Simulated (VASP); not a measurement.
# What spin-orbit coupling changes in Lanthanum, part 4 of 4

What does spin-orbit coupling change in Lanthanum, and what does it cost? All runs use PBE. Left out of this account: 1 further run (fields: a reference on another mesh). The start is a cell from a database of measured crystal structures.

VASP 6.6.1, plane waves and PAW; the level of theory is named at each step.

Still holding for the runs below: The k-mesh is coarse for a metal.

So far. Step 5 (Density of states (PBE + SOC)): The DOS at the Fermi level goes from 7.85 to 7.82 states/eV/cell, a number that is sensitive to the mesh. The run took 4.6 times the core time, with 56 spinor bands against 36. Of the states within 0.3 eV of the Fermi level, the largest shares in the PAW spheres are La d 34 % and La f 8 %. The rest lies in smaller channels or between the spheres. Step 6 (Full relaxation (PBE)): It ends with forces that vanish by symmetry and a pressure of 0.00 GPa.

## 7. Full relaxation (PBE + SOC)

This step: PBE, spin-orbit coupling; plane waves and PAW (La) (VASP 6.6.1).

The same relaxation with spinors and spin-orbit coupling.

INCAR reads:

```
SYSTEM = La
PREC = Accurate
ENCUT = 400
EDIFF = 1E-06
NELM = 100
ISMEAR = -1
SIGMA = 0.05
LREAL = .FALSE.
ALGO = Normal
GGA = PE
LNONCOLLINEAR = .TRUE.
MAGMOM = 0 0 0 0 0 0 0 0 0 0 0 0
NBANDS = 56
GGA_COMPAT = .FALSE.
LASPH = .TRUE.
LSORBIT = .TRUE.
LMAXMIX = 6
LORBIT = 11
LWAVE = .FALSE.
LCHARG = .FALSE.
KPAR = 4
IBRION = 2
NSW = 60
ISIF = 3
EDIFFG = -0.01
```

POSCAR reads:

```
La
1.0
    3.7700000000      0.0000000000      0.0000000000
   -1.8850000000      3.2649157723      0.0000000000
    0.0000000000      0.0000000000     12.1590000000
La
4
Direct
    0.0000000000      0.0000000000      0.0000000000
    0.0000000000      0.0000000000      0.5000000000
    0.3333333333      0.6666666667      0.7500000000
    0.6666666667      0.3333333333      0.2500000000
```

KPOINTS reads:

```
Automatic mesh
0
Gamma
8 8 3
0 0 0
```

PAW data sets: La (PBE family, release 64).

Started as:

```
$ mpirun -np 4 vasp_ncl
```

Output:

```text
[... set-up lines as in an earlier step ...]
 entering main loop
       N       E                     dE             d eps       ncg     rms          rms(c)
[... 17 cycles as in an earlier step ...]
   1 F= -.20759972E+02 E0= -.20734517E+02  d E =-.207600E+02  mag=     0.0000    -0.0000     0.0000
 curvature:   0.00 expect dE= 0.000E+00 dE for cont linesearch  0.000E+00
 trial: gam= 0.00000 g(F)=  0.475E-47 g(S)=  0.172E-02 ort = 0.000E+00 (trialstep = 0.100E+01)
 search vector abs. value=  0.172E-02
 bond charge predicted
       N       E                     dE             d eps       ncg     rms          rms(c)
DAV:   1    -0.207759992132E+02   -0.16027E-01   -0.49491E-01  3056   0.544E+00    0.590E-01
DAV:   2    -0.207647667801E+02    0.11232E-01   -0.49366E-02  3832   0.241E+00    0.298E-01
DAV:   3    -0.207608898606E+02    0.38769E-02   -0.26608E-02  3176   0.131E+00    0.825E-02
DAV:   4    -0.207608997178E+02   -0.98572E-05   -0.29827E-03  3848   0.602E-01    0.260E-02
DAV:   5    -0.207609343551E+02   -0.34637E-04   -0.26253E-04  4008   0.126E-01    0.264E-02
DAV:   6    -0.207609619832E+02   -0.27628E-04   -0.72837E-05  3992   0.664E-02    0.205E-02
DAV:   7    -0.207609705991E+02   -0.86160E-05   -0.31223E-05  3848   0.535E-02    0.597E-03
DAV:   8    -0.207609706826E+02   -0.83513E-07   -0.89157E-06  3648   0.303E-02
   2 F= -.20760971E+02 E0= -.20735647E+02  d E =-.998608E-03  mag=     0.0000     0.0000    -0.0000
 trial-energy change:   -0.000999  1 .order   -0.001020   -0.001720   -0.000321
 step:   1.2600(harm=  1.2295)  dis= 0.00000  next Energy=   -20.761012 (dE=-0.104E-02)
 bond charge predicted
       N       E                     dE             d eps       ncg     rms          rms(c)
DAV:   1    -0.207620171433E+02   -0.10465E-02   -0.33476E-02  3048   0.141E+00    0.155E-01
DAV:   2    -0.207612320779E+02    0.78507E-03   -0.34176E-03  3800   0.642E-01    0.770E-02
DAV:   3    -0.207609737426E+02    0.25834E-03   -0.17668E-03  3208   0.342E-01    0.208E-02
DAV:   4    -0.207609796130E+02   -0.58705E-05   -0.19187E-04  3832   0.153E-01    0.683E-03
DAV:   5    -0.207609831114E+02   -0.34983E-05   -0.15862E-05  3136   0.315E-02    0.657E-03
DAV:   6    -0.207609865512E+02   -0.34399E-05   -0.52994E-06  2848   0.239E-02    0.483E-03
DAV:   7    -0.207609884615E+02   -0.19103E-05   -0.14975E-06  2176   0.205E-02    0.173E-03
DAV:   8    -0.207609883764E+02    0.85083E-07   -0.67946E-07  1896   0.153E-02
   3 F= -.20760988E+02 E0= -.20735695E+02  d E =-.101630E-02  mag=    -0.0000    -0.0000     0.0000
 curvature:  -0.60 expect dE=-0.123E-04 dE for cont linesearch -0.663E-05
 trial: gam= 0.00000 g(F)=  0.116E-46 g(S)=  0.204E-04 ort =-0.137E-03 (trialstep = 0.105E+01)
 search vector abs. value=  0.204E-04
 reached required accuracy - stopping structural energy minimisation
```

Wall time 6.7 min (4 MPI ranks of AMD EPYC 7R43, shared host); peak memory 2.4 GiB; 26 min of CPU time.

From OUTCAR (step 7):

```text
   NELECT =      44.0000    total number of electrons

 E-fermi :   7.9001

 k-point     1 :       0.0000    0.0000    0.0000
  band No.  band energies     occupation
    ...
     36       6.0262      1.00000
     37       6.0329      1.00000
     38       6.0329      1.00000
     39       6.1431      1.00000
     40       6.1431      1.00000
     41       8.3955      0.00005
     42       8.3955      0.00005
     43       8.5179      0.00000
     44       8.5179      0.00000
     45       9.0806      0.00000
    ...

  Total        0.0290629      0.0290629     -0.0013513      0.0000000      0.0000000      0.0000000
  in kB        0.3142255      0.3142255     -0.0146105      0.0000000      0.0000000      0.0000000
  external PRESSURE =       0.2046135 kB  Pullay stress =       0.0000000 kB

 POSITION                                       TOTAL-FORCE (eV/Angst)
 -----------------------------------------------------------------------------------
     -0.00000      0.00000      0.00000        -0.000000      0.000000     -0.000000
     -0.00000      0.00000      6.05665        -0.000000      0.000000     -0.000000
     -0.00000      2.16994      9.08498        -0.000000     -0.000000      0.000000
      1.87922      1.08497      3.02833         0.000000      0.000000      0.000000
 -----------------------------------------------------------------------------------
    total drift:                               -0.000000      0.000000      0.000000

  FREE ENERGIE OF THE ION-ELECTRON SYSTEM (eV)
  ---------------------------------------------------
  free  energy   TOTEN  =       -20.7609883764 eV

  energy  without entropy=      -20.7104009144  energy(sigma->0) =      -20.73569465

 Spin-Orbit-Coupling matrix elements
 Ion:    1  E_soc:     -0.5975986
 Ion:    2  E_soc:     -0.5975986
 Ion:    3  E_soc:     -0.6001204
 Ion:    4  E_soc:     -0.6001204

 magnetization (x)
# of ion       s       p       d       f       tot
--------------------------------------------------
    1        0.000   0.000   0.000   0.000   0.000
    2        0.000  -0.000   0.000   0.000   0.000
    3        0.000   0.000   0.000  -0.000   0.000
    4        0.000   0.000  -0.000   0.000  -0.000
--------------------------------------------------
tot          0.000  -0.000   0.000   0.000   0.000

 magnetization (y)
# of ion       s       p       d       f       tot
--------------------------------------------------
    1        0.000   0.000   0.000  -0.000   0.000
    2       -0.000   0.000  -0.000   0.000  -0.000
    3       -0.000   0.000   0.000   0.000  -0.000
    4       -0.000   0.000   0.000  -0.000   0.000
--------------------------------------------------
tot         -0.000   0.000   0.000  -0.000   0.000

 magnetization (z)
# of ion       s       p       d       f       tot
--------------------------------------------------
    1       -0.000   0.000   0.000  -0.000  -0.000
    2       -0.000   0.000   0.000   0.000  -0.000
    3        0.000   0.000   0.000   0.000   0.000
    4        0.000   0.000   0.000   0.000   0.000
--------------------------------------------------
tot         -0.000   0.000   0.000   0.000  -0.000

[... 9 parts as in an earlier step ...]

[... 9 further parts left out ...]
```

Step by step:

```
step  energy less that of the first step (eV)  largest force (eV/Å)  pressure (GPa)  volume (Å³)
   1                                   0.0000                0.0000           -0.23       149.66
   2                                  -0.0010                0.0000           -0.04       148.49
   3                                  -0.0010                0.0000            0.02       148.19
```

```csv
"conventional cell, symmetrised",before,after,change
a (Å),3.770,3.758,-0.3 %
b (Å),3.770,3.758,-0.3 %
c (Å),12.159,12.113,-0.4 %
volume (Å³/atom),37.42,37.05,-1.0 %
```

The relaxed structure:

```xyz
4
Lattice="3.7584 0.0000 0.0000 -1.8792 3.2549 0.0000 0.0000 0.0000 12.1133" Properties=species:S:1:pos:R:3 pbc="T T T"
La    0.0000    0.0000    0.0000
La    0.0000    0.0000    6.0567
La    0.0000    2.1699    9.0850
La    1.8792    1.0850    3.0283
```

Numbers from this step:

```
bands                           : 56
free energy (TOTEN)             : -20.76 eV
energy at zero smearing         : -20.74 eV
Fermi energy                    : 7.900 eV
pressure                        : 0.02046 GPa
SCF cycles over all ionic steps : 33
```

On-site spin-orbit energy by atom:

| atom | on-site spin-orbit energy (eV) |
| --- | --- |
| La1 | -0.598 |
| La2 | -0.598 |
| La3 | -0.600 |
| La4 | -0.600 |

The cell ends at 37.05 Å³/atom, -0.3 % from the run without the coupling. The run took 3.3 times the core time, with 56 spinor bands against 28.

The cell shrank by 1.0 % in volume.

## 8. Side by side

```
                               quantity  without  with spin-orbit coupling
                               gap (eV)     none                      none
                    core minutes, bands       28                        97
DOS at the Fermi level (states/eV/cell)     7.85                      7.82
                      core minutes, DOS      3.7                        17
               relaxed volume (Å³/atom)    37.16                     37.05
               core minutes, relaxation        8                        27
```

## 9. What came out

```
gap (eV), without → with                                : none → none
DOS at the Fermi level (states/eV/cell), without → with : 7.85 → 7.82
relaxed volume (Å³/atom), without → with                : 37.16 → 37.05
```

**Reading.** Lanthanum has no gap with or without spin-orbit coupling. The relaxed volume moves by -0.3 %. The spinor runs cost 3.3 to 4.6 times as much, on a shared host. The k-sampling is coarse for a metal, so the Fermi level, pressures and the shape of the cell carry errors.

[Lines on the potential files, build, host, timing and source positions are cut from VASP's logs without a mark.]

[Logs are printed without paths, hosts, clocks, repeated set-up lines and the standing remarks that a program may print on its own settings, such as how far it seeks lower states.]

[Hosts, paths, dates, database ids (printed as entryN), source tags and the programs' standing remarks are cut or masked in the printed files.]

[A measured line is paired with the nearest computed mode of its activity, which favours agreement.]

[In band tables of VASP the shares of atoms and orbitals are scaled to a sum of 1 inside the atoms' spheres.]
